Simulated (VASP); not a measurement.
# MgCd3 (Pm-3m) in VASP: single point with r2SCAN

Aim: the single point of MgCd3 with r2SCAN.

Program: VASP 6.6.1. These are calculated values, not measurements. Logs are shortened: lines on timing, memory, paths and dates and some standing lists are left out, and cuts for length are marked.

### 1 The cell of the first run

It takes space group Pm-3m (No. 221, cubic). The conventional cell has a = 4.395 Å, b = 4.395 Å, c = 4.395 Å, α = 90.00°, β = 90.00°, γ = 90.00°. Within 4.1 Å of Mg (site symmetry m-3m) lie 12 Cd at 3.11 Å. Cd (site symmetry 4/mmm) has 4 Mg at 3.11 Å and 8 Cd at 3.11 Å within 4.1 Å.

### 2 Single point, r2SCAN

Contents of POSCAR:

```
MgCd3
1.0
    4.3949822200      0.0000000000      0.0000000000
    0.0000000000      4.3949822200      0.0000000000
    0.0000000000      0.0000000000      4.3949822200
Mg Cd
1 3
Direct
    0.0000000000      0.0000000000      0.0000000000
    0.5000000000      0.5000000000      0.0000000000
    0.5000000000      0.0000000000      0.5000000000
    0.0000000000      0.5000000000      0.5000000000
```

Contents of INCAR.step1:

```
SYSTEM = MgCd3
PREC = Accurate
ENCUT = 660
ISMEAR = 0
SIGMA = 0.1
LREAL = .FALSE.
LASPH = .TRUE.
NELM = 120
NBANDS = 27
GGA = PE
ALGO = Normal
EDIFF = 1E-5
LWAVE = .TRUE.
LCHARG = .FALSE.
GGA_COMPAT = .FALSE.
```

Contents of INCAR.step2:

```
SYSTEM = MgCd3
PREC = Accurate
ENCUT = 660
EDIFF = 1E-6
ISMEAR = 0
SIGMA = 0.1
LREAL = .FALSE.
LASPH = .TRUE.
NELM = 120
ALGO = Normal
ISIF = 2
LWAVE = .FALSE.
LCHARG = .FALSE.
METAGGA = R2SCAN
LMIXTAU = .TRUE.
NBANDS = 27
ISTART = 1
GGA_COMPAT = .FALSE.
```

Contents of KPOINTS:

```
regular mesh
0
G
  4 4 4
  0 0 0
```

Potentials or basis: VASP PAW PBE potentials, release 64 (Mg, Cd).

Command:

```
> cat potpaw_PBE.64/Mg/POTCAR potpaw_PBE.64/Cd/POTCAR > POTCAR
> cp INCAR.step1 INCAR
> mpirun -np 1 vasp_std > vasp.out
> cp INCAR.step2 INCAR
> mpirun -np 1 vasp_std > vasp.out
```

OUTCAR:

```text
SYSTEM = MgCd3
   PREC = Accurate
   ENCUT = 660
   EDIFF = 1E-6
   ISMEAR = 0
   LREAL = .FALSE.
   LASPH = .TRUE.
   NELM = 120
   ISIF = 2
   METAGGA = R2SCAN
   ISTART = 1

 ion  position               nearest neighbor table
   1  0.000  0.000  0.000-   2 3.11   3 3.11   4 3.11   3 3.11   4 3.11   2 3.11   4 3.11   4 3.11
                             2 3.11   3 3.11   3 3.11   2 3.11
   2  0.500  0.500  0.000-   1 3.11   3 3.11   4 3.11   3 3.11   4 3.11   1 3.11   3 3.11   3 3.11
                             1 3.11   4 3.11   4 3.11   1 3.11
   3  0.500  0.000  0.500-   1 3.11   2 3.11   4 3.11   1 3.11   2 3.11   2 3.11   4 3.11   2 3.11
                             1 3.11   4 3.11   1 3.11   4 3.11
   4  0.000  0.500  0.500-   1 3.11   2 3.11   3 3.11   1 3.11   2 3.11   1 3.11   3 3.11   1 3.11
                             2 3.11   3 3.11   2 3.11   3 3.11

  LATTYP: Found a simple cubic cell.
 ALAT       =     4.3949822200

  Lattice vectors:

 A1 = (   4.3949822200,   0.0000000000,   0.0000000000)
 A2 = (   0.0000000000,   4.3949822200,   0.0000000000)
 A3 = (   0.0000000000,   0.0000000000,   4.3949822200)

Analysis of symmetry for initial positions (statically):
=====================================================================
 Subroutine PRICEL returns:
 Original cell was already a primitive cell.

 Routine SETGRP: Setting up the symmetry group for a
 simple cubic supercell.

 Subroutine GETGRP returns: Found 48 space group operations
 (whereof 48 operations were pure point group operations)
 out of a pool of 48 trial point group operations.

The static configuration has the point symmetry O_h .

Analysis of symmetry for dynamics (positions and initial velocities):
=====================================================================
 Subroutine PRICEL returns:
 Original cell was already a primitive cell.

 Routine SETGRP: Setting up the symmetry group for a
 simple cubic supercell.

 Subroutine GETGRP returns: Found 48 space group operations
 (whereof 48 operations were pure point group operations)
 out of a pool of 48 trial point group operations.

The dynamic configuration has the point symmetry O_h .

 Subroutine INISYM returns: Found 48 space group operations
 (whereof 48 operations are pure point group operations),
 and found     1 'primitive' translations

[... 82 lines left out ...]
   NELM   =    120;   NELMIN=  2; NELMDL=  0     # of ELM steps
   EDIFF  = 0.1E-05   stopping-criterion for ELM
   LREAL  =      F    real-space projection
   EDIFFG = 0.1E-04   stopping-criterion for IOM
   NSW    =      0    number of steps for IOM
   IBRION =     -1    ionic relax: 0-MD 1-quasi-New 2-CG
   NFREE  =      0    steps in history (QN), initial steepest desc. (CG)
   ISIF   =      2    stress and relaxation
   ISYM   =      2    0-nonsym 1-usesym 2-fastsym
   POTIM  = 0.5000    time-step for ionic-motion
   TEBEG  =    0.0;   TEEND  =   0.0 temperature during run
   PSTRESS=    0.0 pullay stress
   NELECT =      38.0000    total number of electrons
   NUPDOWN=      -1.0000    fix difference up-down
   EMIN   =  10.00;   EMAX   =-10.00  energy-range for DOS
   EFERMI =   0.00;   METHOD = LEGACY
   ISMEAR =     0;   SIGMA  =   0.10  broadening in eV -4-tet -1-fermi 0-gaus
   EFERMI_NEDOS =   21; number of points for ismear=-14 and -15
   IALGO  =     38    algorithm
   IMIX   =      4    mixing-type and parameters
     AMIX     =   0.40;   BMIX     =  1.00
     AMIX_MAG =   1.60;   BMIX_MAG =  1.00
  volume/ion in A,a.u.               =      21.22       143.22
  Fermi-wavevector in a.u.,A,eV,Ry     =   1.252311  2.366525 21.337788  1.568283
  Thomas-Fermi vector in A             =   2.386217
   LORBIT       =      0    0 simple, 1 ext, 2 COOP (PROOUT), +10 PAW based schemes
   METAGGA = R2SCAN    functional components
   LHFCALC =     F    Hartree Fock is set to
   AEXX    =    0.0000 exact exchange contribution
   IVDW    =     0    specifies the selected vdW correction
   LEPSILON=     F    determine dielectric tensor
   LRPA    =     F    only Hartree local field effects (RPA)
 non-spin polarized calculation
 Gauss-broadening in eV      SIGMA  =   0.10
  energy-cutoff  :      660.00
  volume of cell :       84.89
 maximum number of plane-waves:      3328
 NGX is ok and might be reduce to    40
   NGX = 19   NGY = 19   NGZ = 19

 number of electron      38.0000000 magnetization

 Free energy of the ion-electron system (eV)
  ---------------------------------------------------
  ext. energy  EPLUGINS =         0.00000000
  ---------------------------------------------------
  free energy    TOTEN  =       -64.74792077 eV

  energy without entropy =      -64.73195670  energy(sigma->0) =      -64.73993874

 E-fermi :   3.0210     XC(G=0): -11.3416

 val. band max:        2.9436475820   @ k =   0.2500   0.0000   0.0000
 cond. band min:       3.0413397141   @ k =   0.5000   0.2500   0.2500
 fundamental gap:      0.0976921321
 Fermi energy:         3.0210216933

 k-point     1 :       0.0000    0.0000    0.0000
  band No.  band energies     occupation
      1      -7.1840      2.00000
      2      -7.0469      2.00000
      3      -7.0469      2.00000
      4      -7.0469      2.00000
      5      -6.7908      2.00000
      6      -6.7908      2.00000
[... 289 lines left out ...]
     26      16.5250      0.00000
     27      16.6258      0.00000

------------------------ aborting loop because EDIFF is reached ----------------------------------------

  FORCE on cell =-STRESS in cart. coord.  units (eV):
  Direction    XX          YY          ZZ          XY          YZ          ZX
  --------------------------------------------------------------------------------------
  -------------------------------------------------------------------------------------
  Total       -0.2503138     -0.2503138     -0.2503138      0.0000000      0.0000000     -0.0000000
  in kB       -4.7241528     -4.7241528     -4.7241528      0.0000000      0.0000000     -0.0000000
  external PRESSURE =      -4.7241528 kB  Pullay stress =       0.0000000 kB

 VOLUME and BASIS-vectors are now :
 -----------------------------------------------------------------------------
  energy-cutoff  :      660.00
  volume of cell :       84.89
      direct lattice vectors                 reciprocal lattice vectors
     4.394982220  0.000000000  0.000000000     0.227532206  0.000000000  0.000000000
     0.000000000  4.394982220  0.000000000     0.000000000  0.227532206  0.000000000
     0.000000000  0.000000000  4.394982220     0.000000000  0.000000000  0.227532206

 POSITION                                       TOTAL-FORCE (eV/Angst)
 -----------------------------------------------------------------------------------
      0.00000      0.00000      0.00000         0.000000      0.000000      0.000000
      2.19749      2.19749      0.00000         0.000000      0.000000      0.000000
      2.19749      0.00000      2.19749         0.000000      0.000000      0.000000
      0.00000      2.19749      2.19749         0.000000      0.000000      0.000000
 -----------------------------------------------------------------------------------
    total drift:                               -0.000000     -0.000000     -0.000000

  FREE ENERGIE OF THE ION-ELECTRON SYSTEM (eV)
  ---------------------------------------------------
  free  energy   TOTEN  =       -64.7479207714 eV

  energy  without entropy=      -64.7319567012  energy(sigma->0) =      -64.73993874
```

OSZICAR.step1:

```text
N       E                     dE             d eps       ncg     rms          rms(c)
DAV:   1     0.319228307967E+03    0.31923E+03   -0.22065E+04   540   0.162E+03
DAV:   2     0.479189597564E+01   -0.31444E+03   -0.30376E+03   558   0.393E+02
DAV:   3    -0.426605887280E+01   -0.90580E+01   -0.90259E+01   607   0.746E+01
DAV:   4    -0.429157598085E+01   -0.25517E-01   -0.25511E-01   586   0.372E+00
DAV:   5    -0.429168630643E+01   -0.11033E-03   -0.11032E-03   621   0.231E-01    0.514E+00
DAV:   6    -0.408018553365E+01    0.21150E+00   -0.61065E-01   632   0.774E+00    0.433E+00
DAV:   7    -0.406877839505E+01    0.11407E-01   -0.44592E-02   588   0.151E+00    0.237E+00
DAV:   8    -0.406698620195E+01    0.17922E-02   -0.59403E-03   580   0.762E-01    0.122E-01
DAV:   9    -0.406702432972E+01   -0.38128E-04   -0.10459E-04   627   0.887E-02    0.431E-02
DAV:  10    -0.406705849403E+01   -0.34164E-04   -0.54937E-05   535   0.616E-02    0.508E-03
DAV:  11    -0.406705821428E+01    0.27975E-06   -0.97936E-07   324   0.608E-03
   1 F= -.40670582E+01 E0= -.40576848E+01  d E =-.187468E-01
```

It took 96 s on 1 thread of Intel Xeon (Emerald Rapids), shared host; peak memory 0.27 GiB.

What came out:

```yaml
Free_energy: -64.7479 eV
Pressure: -0.5 GPa
Band_gap_on_the_k_mesh: zero (bands 19 and 20 overlap by 3.36 eV)
```

Levels at points of the mesh, in eV from the Fermi level:
```csv
k point,band 15,band 16,band 17,band 18,band 19,band 20,band 21,band 22,band 23,band 24
"(0.00, 0.00, 0.00)",-8.60,-8.60,-0.83,-0.83,-0.83,1.02,1.02,2.96,7.45,7.45
"(0.50, 0.00, 0.00)",-8.60,-6.84,-6.51,1.61,1.61,2.33,2.33,2.56,2.83,3.44
"(0.50, 0.50, 0.00)",-9.08,-4.75,-4.24,-4.24,-3.65,3.87,3.87,4.94,4.97,5.07
"(0.50, 0.50, 0.50)",-8.70,-2.49,-2.49,-2.49,-2.41,-1.76,-1.76,-1.76,0.38,13.50
```

Caveat: the PAW data sets were made with another functional, which shifts forces and pressure a little.

The gap in the log of VASP goes by the Fermi energy; the results here count the filled bands.